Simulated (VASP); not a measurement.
Input of a VASP 6.6.1 run:

The input POSCAR:

```
Si
1.0
    0.0000000000      0.0000000000     -3.8437610439
    0.0000000000     -6.6546593095      0.0000000000
   -6.6546593095      0.0000000000      0.0000000000
Si
8
Direct
    0.5000000000      0.3212468005      0.3212468005
    0.0000000000      0.8212468005      0.8212468005
    1.0000000000      0.1787531995      0.1787531995
    0.5000000000      0.6787531995      0.6787531995
    1.0000000000      0.8212468005      0.1787531995
    0.5000000000      0.3212468005      0.6787531995
    1.0000000000      0.1787531995      0.8212468005
    0.5000000000      0.6787531995      0.3212468005
```

File INCAR.step1:

```
PREC = Accurate
ENCUT = 520
ISMEAR = 0
SIGMA = 0.05
LREAL = F
LASPH = T
NELM = 60
NBANDS = 26
GGA = PE
ALGO = Normal
EDIFF = 1E-4
LWAVE = T
LCHARG = F
```

Contents of INCAR.step2:

```
PREC = Accurate
ENCUT = 520
EDIFF = 1E-6
ISMEAR = 0
SIGMA = 0.05
LREAL = F
LASPH = T
NELM = 60
ALGO = Normal
ISIF = 2
LWAVE = F
LCHARG = F
METAGGA = R2SCAN
LMIXTAU = T
NBANDS = 26
ISTART = 1
```

Contents of KPOINTS:

```
regular mesh
0
Gamma
  8 4 4
```

Potentials or basis: VASP PAW PBE potentials, release 64 (Si).

Command:

```console
$ cat potpaw_PBE.64/Si/POTCAR > POTCAR
$ cp INCAR.step1 INCAR
$ mpirun -np 1 vasp_std > vasp.out
$ cp INCAR.step2 INCAR
$ mpirun -np 1 vasp_std > vasp.out
```

Q: Predict the pressure.

A: -0.2 GPa.

Q: What does it give for the band gap on the k mesh?

A: 0.46 eV.

Q: What does it give for the largest force?

A: 0.005 eV/Å.

Forces in eV/Å, atoms in the order of the input:
```
Si   0.004  0.004  0.000
Si   0.004  0.004  0.000
Si  -0.004 -0.004  0.000
Si  -0.004 -0.004  0.000
Si  -0.004  0.004  0.000
Si  -0.004  0.004  0.000
Si   0.004 -0.004  0.000
Si   0.004 -0.004  0.000
```

Caveat: the PAW data sets were made with another functional, which shifts forces and pressure a little. A k mesh can miss the band edges.

The r2SCAN single point behind this (8 atoms in its input) needed 5.7 min (wall time) on one MPI rank of Intel Xeon Platinum 8488C (Sapphire Rapids). The host was shared with other jobs, which can slow a run.
